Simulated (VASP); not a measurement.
# Dielectric function of MgO (Periclase), part 3 of 3

Wanted: where MgO (Periclase) absorbs light, and how strongly it screens. The cell is of the rock-salt type, one of the forms listed for this formula. The start is a cell from a database of measured crystal structures.

VASP 6.6.1, plane waves and PAW; the level of theory is named at each step.

So far, mean electronic dielectric tensor with local fields: step 4 (static response with local fields) 3.13.

The database entry behind the starting cell differs from later determinations by our own check (about 0.1 % long), so it need not match the best structure at ambient conditions.

### 6. Spectrum at LDA

This step: LDA; plane waves and PAW (Mg, O) (VASP 6.6.1).

The spectrum is made again with LDA.

Input file INCAR:

```
SYSTEM = MgO
PREC = Accurate
ENCUT = 520
EDIFF = 1E-07
NELM = 100
ISMEAR = 0
SIGMA = 0.05
LREAL = .FALSE.
ALGO = Normal
GGA = CA
NBANDS = 16
LWAVE = .FALSE.
LCHARG = .FALSE.
KPAR = 4
LOPTICS = .TRUE.
NEDOS = 2000
CSHIFT = 0.2
```

Input file POSCAR:

```
MgO
1.0
    0.0000000000      2.1085000000      2.1085000000
    2.1085000000      0.0000000000      2.1085000000
    2.1085000000      2.1085000000      0.0000000000
Mg O
1 1
Direct
    0.0000000000      0.0000000000      0.0000000000
    0.5000000000      0.5000000000      0.5000000000
```

Input file KPOINTS:

```
Automatic mesh
0
Gamma
14 14 14
0 0 0
```

PAW data sets: Mg and O (PBE family, release 64).

Command:

```
$ mpirun -np 4 vasp_std
```

Output:

```text
[banner, memory and clock lines left out]
running    4 mpi-ranks, on    1 nodes
 distrk:  each k-point on    1 cores,    4 groups
 distr:  one band on    1 cores,    1 groups

 POSCAR found type information on POSCAR MgO
 POSCAR found :  2 types and       2 ions
 [... a notice as in an earlier step ...]

 LDA part: xc-table for (Slater(with rela. corr.)+CA(PZ))
 , standard interpolation
 POSCAR, INCAR and KPOINTS ok, starting setup
 FFT: planning ... GRIDC
 FFT: planning ... GRID_SOFT
 FFT: planning ... GRID
 WAVECAR not read
 entering main loop
       N       E                     dE             d eps       ncg     rms          rms(c)
DAV:   1     0.148146207905E+02    0.14815E+02   -0.42379E+03  3624   0.442E+02
DAV:   2    -0.141183447585E+02   -0.28933E+02   -0.28189E+02  4568   0.114E+02
DAV:   3    -0.147249922349E+02   -0.60665E+00   -0.60639E+00  3984   0.132E+01
DAV:   4    -0.147262816810E+02   -0.12894E-02   -0.12894E-02  4176   0.678E-01
DAV:   5    -0.147262850868E+02   -0.34059E-05   -0.34059E-05  4040   0.330E-02    0.664E+00
DAV:   6    -0.133636910919E+02    0.13626E+01   -0.67211E+00  3632   0.104E+01    0.216E+00
DAV:   7    -0.133302988208E+02    0.33392E-01   -0.66664E-02  3936   0.156E+00    0.131E+00
DAV:   8    -0.133078284803E+02    0.22470E-01   -0.36789E-02  3920   0.135E+00    0.330E-01
DAV:   9    -0.133069057222E+02    0.92276E-03   -0.11441E-03  4016   0.190E-01    0.147E-01
DAV:  10    -0.133067296913E+02    0.17603E-03   -0.32717E-04  3864   0.118E-01    0.953E-03
DAV:  11    -0.133067284958E+02    0.11955E-05   -0.10899E-05  4216   0.155E-02    0.380E-03
DAV:  12    -0.133067284169E+02    0.78972E-07   -0.28247E-07  3632   0.327E-03
   1 F= -.13306728E+02 E0= -.13306728E+02  d E =-.100531E-10
 optical routines
 imaginary and real dielectric function
 recalculating local potential from charge density
 direction            1
 direction            2
 direction            3
```

Run time: 5 s. Hardware: 4 MPI ranks of Intel Xeon 6975P-C (Granite Rapids), shared host; peak memory 0.63 GiB; 18 s of CPU time.

From OUTCAR (step 6):

```text
   NELECT =       8.0000    total number of electrons

 E-fermi :   2.9893

 k-point     1 :       0.0000    0.0000    0.0000
  band No.  band energies     occupation
      1     -14.1829      2.00000
      2       2.7960      2.00000
      3       2.7960      2.00000
      4       2.7960      2.00000
      5       7.4393      0.00000
      6      18.3079      0.00000
      7      18.3079      0.00000
      8      18.3079      0.00000
      9      22.3108      0.00000
    ...

  Total       -0.7504466     -0.7504466     -0.7504466      0.0000000     -0.0000000      0.0000000
  in kB      -64.1327019    -64.1327019    -64.1327019      0.0000000     -0.0000000      0.0000000
  external PRESSURE =     -64.1327019 kB  Pullay stress =       0.0000000 kB

  FREE ENERGIE OF THE ION-ELECTRON SYSTEM (eV)
  ---------------------------------------------------
  free  energy   TOTEN  =       -13.3067284169 eV

  energy  without entropy=      -13.3067284168  energy(sigma->0) =      -13.30672842

 plasma frequency squared (from intraband transitions) (eV^2)
  --------------------------------------------------------------------------------------
       0.000       0.000      -0.000
       0.000       0.000       0.000
       0.000       0.000       0.000

[... 9 parts as in an earlier step ...]

[... 8 further parts left out ...]
```

The PAW data sets were made with PBE, though LDA sets exist; this is a small mismatch.

This step gave:

* free energy (TOTEN): -13.31 eV
* Fermi energy: 2.989 eV
* pressure: -6.413 GPa
* gap on the k-mesh: 4.643 eV
* least direct gap on the k-mesh: 4.643 eV

The imaginary dielectric function, xx has structure finer than the step of the table below, so its rows give means over 1 eV, whole bins alone (the curve runs from 0 to 25.0 eV). Peaks (eV: height): 10.9: 5.53, 15.0: 3.56.

Absorption under the direct gap is the tail of the CSHIFT broadening, and fine structure depends on the mesh. Table of imaginary dielectric function, xx by photon energy; means over each step:

| photon energy (eV) | imaginary dielectric function, xx |
| --- | --- |
| 1 | 0.00940 |
| 2 | 0.0210 |
| 3 | 0.0396 |
| 4 | 0.0961 |
| 5 | 0.521 |
| 6 | 0.976 |
| 7 | 1.39 |
| 8 | 2.27 |
| 9 | 3.17 |
| 10 | 3.25 |
| 11 | 4.71 |
| 12 | 3.26 |
| 13 | 2.50 |
| 14 | 2.65 |
| 15 | 3.27 |
| 16 | 2.70 |
| 17 | 2.32 |
| 18 | 1.88 |
| 19 | 0.924 |
| 20 | 0.741 |
| 21 | 0.712 |
| 22 | 0.496 |
| 23 | 0.391 |
| 24 | 0.306 |

The real dielectric function, xx by photon energy:

| photon energy (eV) | real dielectric function, xx |
| --- | --- |
| 0 | 3.23 |
| 1 | 3.25 |
| 2 | 3.32 |
| 3 | 3.47 |
| 4 | 3.75 |
| 5 | 4.23 |
| 6 | 3.93 |
| 7 | 4.09 |
| 8 | 4.73 |
| 9 | 3.41 |
| 10 | 3.51 |
| 11 | 1.46 |
| 12 | 0.839 |
| 13 | 0.675 |
| 14 | 1.08 |
| 15 | 0.681 |
| 16 | -0.00357 |
| 17 | -0.342 |
| 18 | -1.18 |
| 19 | -0.636 |
| 20 | -0.123 |
| 21 | -0.200 |
| 22 | -0.0758 |
| 23 | 0.0754 |
| 24 | 0.206 |

### 7. Outcome

```
PBE, independent particles    : eps xx at zero frequency 3.16, centre of weight of eps2 xx, over the range kept, at 13.12 eV, mesh 14×14×14
r2SCAN, independent particles : eps xx at zero frequency 2.88, centre of weight of eps2 xx, over the range kept, at 14.18 eV, mesh 14×14×14
LDA, independent particles    : eps xx at zero frequency 3.23, centre of weight of eps2 xx, over the range kept, at 12.95 eV, mesh 14×14×14
PBE, with local fields        : eps 3.13, 3.13, 3.13
```

In words: Local fields, and the bands above those summed, take the mean static value from 3.16 to 3.13. Excitons and quasiparticle shifts are absent, so the onset tends to lie too low and its shape can differ. The given cell is kept, although it stands at +3.4 GPa at PBE and ENCUT = 520 eV, which holds the mismatch of the given cell with this functional and any basis-set error.

Comparison with the measured values:

| quantity | measured | PBE |
| --- | --- | --- |
| ε∞ (mean of the tensor) | 2.95 | 3.13 (+6.2 %) |

Measured values from arxiv:0704.2267 (2007).

**Verdict.** The ε∞ is off by +6.2 %: good agreement. The grades are ours: good and fair within 7 and 18 % for the ε∞. No cell relaxation is part of this session.

[Lines on the potential files, build, host, timing and source positions are cut from VASP's logs without a mark.]

[Logs are printed without paths, hosts, clocks, repeated set-up lines and the standing remarks that a program may print on its own settings, such as how far it seeks lower states.]

[Hosts, paths, dates, database ids (printed as entryN), source tags and the programs' standing remarks are cut or masked in the printed files.]
